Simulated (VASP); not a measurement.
A run of VASP 6.6.1 is set up as follows.

POSCAR

```
BiRh
1.0
    4.1043647235      0.0000000000      0.0000000000
   -2.0521823618      3.5544841170      0.0000000000
    0.0000000000      0.0000000000      5.6562135700
Bi Rh
2 2
Direct
    0.3333333333      0.6666666667      0.2500000000
    0.6666666667      0.3333333333      0.7500000000
    0.0000000000      0.0000000000      0.0000000000
    0.0000000000      0.0000000000      0.5000000000
```

File INCAR.step1:

```
SYSTEM = BiRh
PREC = Accurate ; ENCUT = 520
ISMEAR = -1 ; SIGMA = 0.1
LREAL = .False. ; LASPH = .True.
NELM = 80 ; NBANDS = 38
GGA = PE ; ALGO = Normal
EDIFF = 1E-4 ; LWAVE = .True.
LCHARG = .False.
```

File INCAR.step2:

```
SYSTEM = BiRh
PREC = Accurate ; ENCUT = 520
EDIFF = 1E-7 ; ISMEAR = -1
SIGMA = 0.1 ; LREAL = .False.
LASPH = .True. ; NELM = 80
ALGO = Normal ; ISIF = 2
LWAVE = .False. ; LCHARG = .True.
METAGGA = R2SCAN ; LMIXTAU = .True.
LELF = .True. ; LVHAR = .True.
NBANDS = 38 ; ISTART = 1
```

File KPOINTS:

```
regular mesh
0
Gamma
  9 9 6
  0 0 0
```

Potentials or basis: VASP PAW PBE potentials, release 64 (Bi_d, Rh_pv).

Launch:

```bash
$ cat potpaw_PBE.64/Bi_d/POTCAR potpaw_PBE.64/Rh_pv/POTCAR > POTCAR
$ cp INCAR.step1 INCAR
$ mpirun -np 1 vasp_std > vasp.out
$ cp INCAR.step2 INCAR
$ mpirun -np 1 vasp_std > vasp.out
```

Q: Estimate the pressure.

A: 3.1 GPa.

Q: Predict the band gap on the k mesh.

A: Zero (band 30 reaches 11.63 eV, above the bottom of band 31 at 8.82 eV).

Stress tensor (GPa, compression positive):
```
3.07 0.00 0.00
0.00 3.07 0.00
0.00 0.00 3.19
```

Caveat: the PAW data sets were made with another functional, which shifts forces and pressure a little; spin-orbit coupling is left out, which moves the levels of the heavy elements.

Cost: the r2SCAN single point behind this (4 atoms in its input) needed 10 min on one MPI rank of virtual AMD Turin. The host was shared with other jobs, which can slow a run.
